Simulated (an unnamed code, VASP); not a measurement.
# TiGa in two plane-wave programs

Wanted: the spread between two codes on one cell, functional and k mesh. Of the first pair: The two relaxations start from unlike cells of this crystal (the structure described is the unnamed code's start), so only their ends are compared.

Calculated with the unnamed code; plane waves, with VASP 6.6.1 beside it; LDA.

## (1) Starting point

Symmetry: P4/mmm, No. 123, tetragonal system. The conventional cell has a = 2.796 Å, b = 2.796 Å, c = 3.953 Å, α = 90.00°, β = 90.00°, γ = 90.00°. Nearest to Ti lie 8 Ga at 2.80 Å and 4 Ti at 2.80 Å. Nearest to Ga lie 8 Ti at 2.80 Å and 4 Ga at 2.80 Å. Farther neighbours are not listed.

Coordinates:

```xyz
2
Lattice="2.7960 0.0000 0.0000 0.0000 2.7960 0.0000 0.0000 0.0000 3.9529" Properties=species:S:1:pos:R:3 pbc="T T T"
Ti    1.3980    1.3980    1.9764
Ga    0.0000    0.0000    0.0000
```

## (2) VASP: relaxation of cell and atoms, LDA, pair 1

The relaxed volume is the usual yardstick between codes: in a stiff, nearly cubic crystal its relative difference is about their pressure difference at one cell divided by the bulk modulus.

Lines of VASP's logs that name or quote its potential files are left out.

Input file INCAR:

```
SYSTEM = TiGa
PREC = Accurate
ENCUT = 500
EDIFF = 1E-07
NELM = 120
ISMEAR = 0
SIGMA = 0.1
LREAL = .FALSE.
ALGO = Normal
GGA = CA
NBANDS = 18
LASPH = .TRUE.
LORBIT = 11
LWAVE = .FALSE.
LCHARG = .FALSE.
ISIF = 3
IBRION = 2
NSW = 80
EDIFFG = -0.005
GGA_COMPAT = .FALSE.
NELMIN = 4
```

Input file POSCAR:

```
TiGa
1.0
    2.7468965611      0.0000000000      0.0000000000
    0.0000000000      2.7468965611      0.0000000000
    0.0000000000      0.0000000000      3.8804286707
Ti Ga
1 1
Direct
    0.4999998212      0.4999998212      0.5000000000
    0.0000000000      0.0000000000      0.0000000000
```

Input file KPOINTS:

```
Automatic mesh
0
Gamma
14 14 10
0 0 0
```

PAW data sets: Ti_sv and Ga_d (LDA family, release 64).

Launch:

```bash
> mpirun -np 1 vasp_std
```

Numbers of over 12 decimals in the logs are rounded to 6 here.

Log:

```text
[banner, memory and clock lines left out]
running    1 mpi-ranks, on    1 nodes
 distrk:  each k-point on    1 cores,    1 groups
 distr:  one band on    1 cores,    1 groups

 POSCAR found type information on POSCAR TiGa
 POSCAR found :  2 types and       2 ions
 LDA part: xc-table for (Slater(with rela. corr.)+CA(PZ))
 , standard interpolation
 POSCAR, INCAR and KPOINTS ok, starting setup
 FFT: planning ... GRIDC
 FFT: planning ... GRID_SOFT
 FFT: planning ... GRID
 WAVECAR not read
 entering main loop
       N       E                     dE             d eps       ncg     rms          rms(c)
DAV:   1     0.164388311490E+03    0.16439E+03   -0.13138E+04  8614   0.223E+03
DAV:   2     0.318283452898E+01   -0.16121E+03   -0.15858E+03  7900   0.417E+02
DAV:   3    -0.137221409139E+02   -0.16905E+02   -0.16688E+02 13124   0.112E+02
DAV:   4    -0.145463014342E+02   -0.82416E+00   -0.81572E+00  9360   0.196E+01
DAV:   5    -0.145756295290E+02   -0.29328E-01   -0.29318E-01 11050   0.319E+00    0.100E+01
DAV:   6    -0.133664807300E+02    0.12091E+01   -0.65110E+00  8518   0.228E+01    0.260E+00
DAV:   7    -0.132727055809E+02    0.93775E-01   -0.63722E-01  9412   0.876E+00    0.193E+00
DAV:   8    -0.132540533113E+02    0.18652E-01   -0.86740E-02 10418   0.250E+00    0.501E-01
DAV:   9    -0.132538768433E+02    0.17647E-03   -0.12653E-02  9568   0.146E+00    0.152E-01
DAV:  10    -0.132541001658E+02   -0.22332E-03   -0.12835E-03 10406   0.304E-01    0.517E-02
DAV:  11    -0.132540623910E+02    0.37775E-04   -0.97955E-05  9170   0.913E-02    0.159E-02
DAV:  12    -0.132540624588E+02   -0.67771E-07   -0.15791E-05  8760   0.413E-02    0.585E-03
DAV:  13    -0.132540628210E+02   -0.36224E-06   -0.14549E-06  8952   0.998E-03    0.190E-03
DAV:  14    -0.132540627926E+02    0.28426E-07   -0.18837E-07  6748   0.416E-03
   1 F= -.13254063E+02 E0= -.13250092E+02  d E =-.132541E+02
 curvature:   0.00 expect dE= 0.000E+00 dE for cont linesearch  0.000E+00
 trial: gam= 0.00000 g(F)=  0.000E+00 g(S)=  0.425E-05 ort = 0.000E+00 (trialstep = 0.100E+01)
 search vector abs. value=  0.425E-05
 bond charge predicted
       N       E                     dE             d eps       ncg     rms          rms(c)
DAV:   1    -0.132541504546E+02   -0.87634E-04   -0.15036E-03 11782   0.570E-01    0.731E-02
DAV:   2    -0.132540742871E+02    0.76167E-04   -0.30617E-04 10190   0.213E-01    0.216E-02
DAV:   3    -0.132540644621E+02    0.98250E-05   -0.42355E-05 11392   0.608E-02    0.969E-03
DAV:   4    -0.132540627506E+02    0.17115E-05   -0.69261E-06 12080   0.204E-02    0.575E-03
DAV:   5    -0.132540629831E+02   -0.23245E-06   -0.15550E-06 10254   0.107E-02    0.240E-03
DAV:   6    -0.132540630748E+02   -0.91689E-07   -0.32708E-07  8788   0.486E-03
   2 F= -.13254063E+02 E0= -.13250093E+02  d E =-.282183E-06
 trial-energy change:   -0.000000  1 .order   -0.000001   -0.000004    0.000003
 step:   0.5847(harm=  0.5847)  dis= 0.00000  next Energy=   -13.254064 (dE=-0.124E-05)
 reached required accuracy - stopping structural energy minimisation
```

OUTCAR, selected parts (step 2):

```text
ion  position               nearest neighbor table
   1  0.500  0.500  0.500-   2 2.75   2 2.75   2 2.75   2 2.75   2 2.75   2 2.75   2 2.75   2 2.75

  LATTYP: Found a simple tetragonal cell.
 ALAT       =     2.7468965611
 C/A-ratio  =     1.4126591899

 Subroutine GETGRP returns: Found 16 space group operations
 (whereof 16 operations were pure point group operations)

The static configuration has the point symmetry D_4h.

 Found    216 irreducible k-points:

   k-points           NKPTS =    216   k-points in BZ     NKDIM =    216   number of bands    NBANDS=     18

   dimension x,y,z NGX =    20 NGY =   20 NGZ =   28
   dimension x,y,z NGXF=    40 NGYF=   40 NGZF=   56

   ENCUT  =  500.0 eV  36.75 Ry    6.06 a.u.   5.01  5.01  7.07*2*pi/ulx,y,z

   NELECT =      25.0000    total number of electrons

 k-points in reciprocal lattice and weights: Automatic mesh
   0.00000000  0.00000000  0.00000000       0.001
   0.07142857  0.00000000  0.00000000       0.002
   0.14285714  0.00000000  0.00000000       0.002
   0.21428571  0.00000000  0.00000000       0.002
   0.28571429  0.00000000  0.00000000       0.002
   0.35714286  0.00000000  0.00000000       0.002
   0.42857143  0.00000000  0.00000000       0.002
   0.50000000  0.00000000  0.00000000       0.001
   0.07142857  0.07142857  0.00000000       0.002
[...]
0.50000000  0.42857143  0.50000000       0.002
   0.50000000  0.50000000  0.50000000       0.001

 average (electrostatic) potential at core
       1 -71.6424       2 -62.2825

 E-fermi :   8.8214

 k-point     1 :       0.0000    0.0000    0.0000
  band No.  band energies     occupation
    ...
      9      -5.7652      2.00000
     10      -1.7786      2.00000
     11       7.0525      2.00000
     12       7.8294      2.00000
     13       8.4463      2.00000
     14      11.1440      0.00000
     15      11.1440      0.00000
     16      12.2339      0.00000
     17      16.0243      0.00000
     18      17.1195      0.00000

 k-point     2 :       0.0714    0.0000    0.0000
  band No.  band energies     occupation
    ...
      9      -5.7722      2.00000
     10      -1.6715      2.00000
     11       7.1334      2.00000
     12       7.8768      2.00000
     13       8.3179      2.00000
     14      11.1557      0.00000
     15      11.3197      0.00000
     16      12.1121      0.00000
     17      15.7665      0.00000
     18      16.4559      0.00000

 k-point     3 :       0.1429    0.0000    0.0000
  band No.  band energies     occupation
    ...
      9      -5.7915      2.00000
     10      -1.3511      2.00000
     11       7.3438      2.00000
     12       7.9843      2.00000
     13       8.0035      2.00000
     14      11.1887      0.00000
     15      11.7893      0.00000
     16      11.7990      0.00000
     17      14.3243      0.00000
     18      16.1867      0.00000

  Total        0.0081599      0.0081599      0.0046020      0.0000000      0.0000000      0.0000000
  in kB        0.4467280      0.4467280      0.2519446      0.0000000      0.0000000      0.0000000
  external PRESSURE =       0.3818002 kB  Pullay stress =       0.0000000 kB

  energy-cutoff  :      500.00
  volume of cell :       29.27
      direct lattice vectors                 reciprocal lattice vectors
     2.746608210  0.000000000  0.000000000     0.364085419  0.000000000  0.000000000
     0.000000000  2.746608210 -0.000000000     0.000000000  0.364085419  0.000000000
     0.000000000 -0.000000000  3.879327945     0.000000000  0.000000000  0.257776608

 POSITION                                       TOTAL-FORCE (eV/Angst)
 -----------------------------------------------------------------------------------
      1.37330      1.37330      1.93966         0.000000      0.000000      0.000000
      0.00000      0.00000      0.00000         0.000000     -0.000000      0.000000
 -----------------------------------------------------------------------------------
    total drift:                                0.000855      0.000855     -0.000000

  FREE ENERGIE OF THE ION-ELECTRON SYSTEM (eV)
  ---------------------------------------------------
  free  energy   TOTEN  =       -13.2540630748 eV

  energy  without entropy=      -13.2461229968  energy(sigma->0) =      -13.25009304

 reached required accuracy - stopping structural energy minimisation

 total charge
# of ion       s       p       d       tot
------------------------------------------
    1        2.200   6.132   2.057  10.389
    2        0.912   0.968   9.974  11.854
--------------------------------------------------
tot          3.112   7.100  12.030  22.243

[... 3 further parts left out ...]
```

## (3) the unnamed code: relaxation of cell and atoms, LDA, pair 1

The unnamed code runs on its default PAW (the set named soft_2) files.

Its own start cell and the same functional (in two slightly different forms), mesh and smearing now go to the unnamed code, which takes its cutoff from its data sets.

Input file input.yaml:

```yaml
crystal:
  lattice:
    - [2.79596079, 0.0, 0.0]
    - [0.0, 2.79596079, 0.0]
    - [0.0, 0.0, 3.95288802]
  atoms:
    - { symbol: Ti, position: [0.5, 0.5, 0.5] }
    - { symbol: Ga, position: [0.0, 0.0, 0.0] }
kpoints:
  mp_grid: { grid: [14, 14, 10] }
hamiltonian:
  xc: lda
scf:
  occupations: { method: gaussian, width: 0.1 }
output:
  forces: true
  stress: true
  eigenvalues: true
relax:
  adjacent_minimum: "off"
  f_tol: 0.005
  max_steps: 80
  cell: { stress_tol: 0.05 }
```

Launch:

```bash
> dft run input.yaml --threads 2 --pin off --max-ram 5120MiB --backend cpu --events-out ev --progress --plain --runs-dir out
```

Log:

```text
Engine: dft, x86_64-unknown-linux-gnu
Pseudopotentials: kind: paw
Pseudopotential: Ti, paw, valence charge 12, recommended cutoff 420 eV (normal), Ti.paw
Pseudopotential: Ga, paw, valence charge 13, recommended cutoff 420 eV (normal), Ga.paw
Functional definition: SPW92
  exchange = slater_x
  correlation = pw_c
Crystal: 2 atoms, lattice volume = 30.901 Å³
Basis set: ecut = 420 eV, 609 PW (Γ)
Bands: 17, of which v1, the nominal top of the filled ones, is band 13 counted from 1 (12 counted from 0)
Symmetry: 16 space group operations
Space group: P4/mmm (ITA 123), of the structure as read, at distance tolerance 3.1e-5 Å
k-points: 216 of 1960
Non-local potential: Ti, projectors of the file, l = 0: 3, l = 1: 2, l = 2: 3, l = 3: 1
Non-local potential: Ga, projectors of the file, l = 0: 2, l = 1: 2, l = 2: 3, l = 3: 1
PAW form: soft (Blöchl's): semilocal exchange-correlation on the pseudo side does not see the compensation charge
PAW frozen core: Ti, regenerated for the run's functional, and the local potential with it (the file was generated under x = pbe(κ = 0.804, μ = 0.219515), c = pbe(β = 0.066725))
PAW frozen core: Ga, regenerated for the run's functional, and the local potential with it (the file was generated under x = pbe(κ = 0.804, μ = 0.219515), c = pbe(β = 0.066725))
PAW one-centre angular grid: Ti, 590 points (default); XC on 64 Gauss nodes
PAW one-centre angular grid: Ga, 590 points (default); XC on 64 Gauss nodes
Initial density: superposition of atomic densities (neutral atoms: chi_scale 0, normalization atom), corrected by the library's trained network
Initial wavefunctions: pseudopotential atomic-orbital guess
Functional: x = slater, c = lda
SCF iter   1: F=—  HF=-6158.347497 eV  |F-HF|=—  |Δ(HF+E_count)|=         —  Δρ=7.62e-3  dr2=7.74e-3  ethr=1.77e-3  ⟨swp⟩=4.8  Hψ=15325  notcnv=0
preconditioner: auto → none  [metal: Δε(μ)=0.003 eV  Ē_g=12.475 eV  σ=0.100 eV  W_gap=0.02  n_scr=6 (ndim 8)  ℏωp=27.5 eV  f_vac=0.000  D(μ)=1.65/eV (n_scr^D=14)  sad-step TF]
SCF iter   2: F=—  HF=-6158.346032 eV  |F-HF|=—  |Δ(HF+E_count)|=   1.47e-3  Δρ=3.98e-3  dr2=2.74e-3  ethr=3.10e-5  ⟨swp⟩=2.6  Hψ=7046  notcnv=0
SCF iter   3: F=—  HF=-6158.345886 eV  |F-HF|=—  |Δ(HF+E_count)|=   1.46e-4  Δρ=1.67e-3  dr2=4.55e-4  ethr=1.10e-5  ⟨swp⟩=2.0  Hψ=5462  notcnv=0
SCF iter   4: F=—  HF=-6158.345611 eV  |F-HF|=—  |Δ(HF+E_count)|=   2.75e-4  Δρ=2.14e-4  dr2=6.03e-6  ethr=1.82e-6  ⟨swp⟩=2.0  Hψ=5164  notcnv=0
SCF iter   5: F=—  HF=-6158.345612 eV  |F-HF|=—  |Δ(HF+E_count)|=   1.20e-6  Δρ=2.25e-5  dr2=1.06e-7  ethr=2.41e-8  ⟨swp⟩=2.9  Hψ=6174  notcnv=0
SCF iter   6: F=-6158.345612 eV  HF=-6158.345612 eV  |F-HF|=2.10e-9  |Δ(HF+E_count)|=   2.45e-8  Δρ=5.75e-6  dr2=6.64e-9  ethr=4.00e-10  ⟨swp⟩=5.3  Hψ=13580  notcnv=0
SCF 1 converged in 6 iterations: F = -6158.345612 eV  dr2 = 6.64e-9
  greatest PAW one-centre occupation: 0.999 electrons in one spin orbital (limit 2), on the Ti atom at site 0 (counted from 0), in its partial waves of l = 0
relax step   1: F+E_penalty+E_count = -6158.34561179 eV  Δ(F+E_penalty+E_count) = +0.000e0 eV  max|allowed force component| = 1.440e-29 eV/Å  Δτ_max = 0.0000 Å  P = -6.964 GPa  Ω = 30.901 Å³  (6 SCF iters, dr2 threshold 1.00e-7 eV, accepted)
[...]
relax step   2: F+E_penalty+E_count = -6158.37694594 eV  Δ(F+E_penalty+E_count) = -3.133e-2 eV  max|allowed force component| = 3.279e-30 eV/Å  Δτ_max = 0.0000 Å  P = +3.637 GPa  Ω = 28.499 Å³  energy of the carried Pulay correction = +6.073e-4 eV  (6 SCF iters, dr2 threshold 2.00e-7 eV, accepted)
[...]
relax step   3: F+E_penalty+E_count = -6158.38456657 eV  Δ(F+E_penalty+E_count) = -7.621e-3 eV  max|allowed force component| = 7.839e-30 eV/Å  Δτ_max = 0.0000 Å  P = -0.332 GPa  Ω = 29.280 Å³  energy of the carried Pulay correction = +4.045e-4 eV  (6 SCF iters, dr2 threshold 2.00e-7 eV, accepted)
[...]
relax step   4: F+E_penalty+E_count = -6158.38465628 eV  Δ(F+E_penalty+E_count) = -8.971e-5 eV  max|allowed force component| = 1.753e-28 eV/Å  Δτ_max = 0.0000 Å  P = -0.015 GPa  Ω = 29.213 Å³  energy of the carried Pulay correction = +4.217e-4 eV  (6 SCF iters, dr2 threshold 2.00e-7 eV, accepted)
[...]
relax step   5: F+E_penalty+E_count = -6158.38431324 eV  Δ(F+E_penalty+E_count) = +3.430e-4 eV  max|allowed force component| = 1.813e-28 eV/Å  Δτ_max = 0.0000 Å  P = -0.026 GPa  Ω = 29.213 Å³  stress off target by 2.79e-2 GPa  SCF on the basis re-selected at this cell (its energy is not comparable with the rows above)  (6 SCF iters)
basis re-selected at this cell: Δ(F+E_penalty+E_count) = +3.430e-4 eV, ΔP = -0.011 GPa vs the last step (what re-selecting the basis moved, of the pressure what is left beyond the Pulay correction that the steps carried, after the strain that the cell walked since its last selection, with what the two solves' SCF thresholds leave and, on support functions, any second-order correction that the steps lacked; it is no m [...]
SCF converged after 6 iterations
Free energy (F): -6158.384313 eV
Harris-Foulkes:  -6158.384313 eV  (|F-HF|=9.09e-13)
Internal energy: -6158.376386 eV  (E = F + TS)
E sigma→0 (E₀):  -6158.380350 eV
Entropy (-TS):   -0.007927 eV (-3.964 meV/atom)
Fermi energy:    14.403034 eV
--- Per-component energies (eV) ---
  E_band       = -117.488076
  E_kinetic    = 393.539240
  E_local      = -2322.578719  (includes V_loc(G=0)·N_el)
  E_nonlocal   = 437.289953
  E_hartree    = 1070.303397
  E_xc         = -168.377566
  E_vxc        = -183.981999  (∫ρ·V_xc dr)
  E_paw        = -2910.056656  (= ΣΔE_a)
  E_vpaw       = -582.363336  (= ΣTr[D̂ρ^β])
  E_aug_tail   = -0.000000  (compensation charges beyond the density's cutoff)
  E_ewald      = -2660.550464
  E_core_change = 2.054430  (= ΣΔE_core)
  E_smearing   = -0.007927  (= −TS)
  E_closure    = 0.000000  (closes the sum)
  Σ components = -6158.384313   (vs F -6158.384313, Δ=0.00e0)
--- Forces (eV/Å), atoms counted from 1 ---
  atom   1  Ti    -0.00000000    -0.00000000     0.00000000
  atom   2  Ga     0.00000000     0.00000000     0.00000000
  max |Σ_I F_I| component: 3.06e-28 eV/Å
--- Stress (GPa, compression-positive) ---
       -0.027852       0.000000       0.000000
        0.000000      -0.027852       0.000000
        0.000000       0.000000      -0.021769
  P = ⅓ Tr σ = -0.0258 GPa (-0.258 kbar)
--- Band table (eV; the first three rows and the last of 216) ---
  k-point 0: bands = [... 9 lower, 3.7798, 12.6345, 13.4064, 14.0302, 16.7355, 16.7355, 17.8243, 21.6207]
  k-point 1: bands = [... 9 lower, 3.8813, 12.1094, 13.4113, 14.2722, 16.6602, 16.6602, 17.8241, 22.0739]
  k-point 2: bands = [... 9 lower, 4.1731, 11.0822, 13.4242, 14.5922, 16.4773, 16.4773, 17.8234, 23.2713]
  k-point 215: bands = [... 9 lower, 11.2631, 11.4723, 11.4723, 14.1334, 16.6412, 18.9463, 19.0775, 19.7552]
--- Relaxed structure (4 steps of the walk, 4 accepted, 1 SCFs on fresh bases) ---
  F+E_penalty+E_count = -6158.38431324 eV   max|allowed force component| = 1.813e-28 eV/Å   (the final SCF, on the basis selected at the relaxed cell)
  cell:  # Å, volume = 29.2130 Å³
    - [2.745641, 0, 0.0]
    - [0, 2.745641, 0.0]
    - [0.0, 0.0, 3.875151]
  atoms:
    - { symbol: Ti, position: [0.5, 0.5, 0.500000] }
    - { symbol: Ga, position: [0, 0, 0.0] }
```

Run time: 18 s. Hardware: 2 threads of Intel Xeon Platinum 8488C (Sapphire Rapids), shared host; peak memory 0.48 GiB.

## (4) Side by side

Known differences besides the potentials themselves: the two LDA forms differ slightly; the cutoff is 420 eV in the unnamed code and 500 eV in VASP; VASP's log shows a relativistic correction to its local exchange, the unnamed code's none; the unnamed code adds a Pulay correction to the stress that steers its cell, VASP none. Total energies have different zeros and are not compared.

Compared:

| quantity | unnamed code | VASP | difference |
| --- | --- | --- | --- |
| volume (Å³) | 29.21 | 29.27 | -0.18 % |
| edge a after relaxation, in the typed setting (Å) | 2.746 | 2.747 | -0.04 % |
| edge c after relaxation, in the typed setting (Å) | 3.875 | 3.879 | -0.11 % |

(Continued in part 2 of 2.)

[Lines on the potential files, build, host, timing and source positions are cut from VASP's logs without a mark.]

[Logs are printed without paths, hosts, clocks, repeated set-up lines and the standing remarks that a program may print on its own settings, such as how far it seeks lower states.]

[Hosts, paths, dates, database ids (printed as entryN), source tags and the programs' standing remarks are cut or masked in the printed files.]

[VASP runs that did not converge can be left out without a line of their own.]
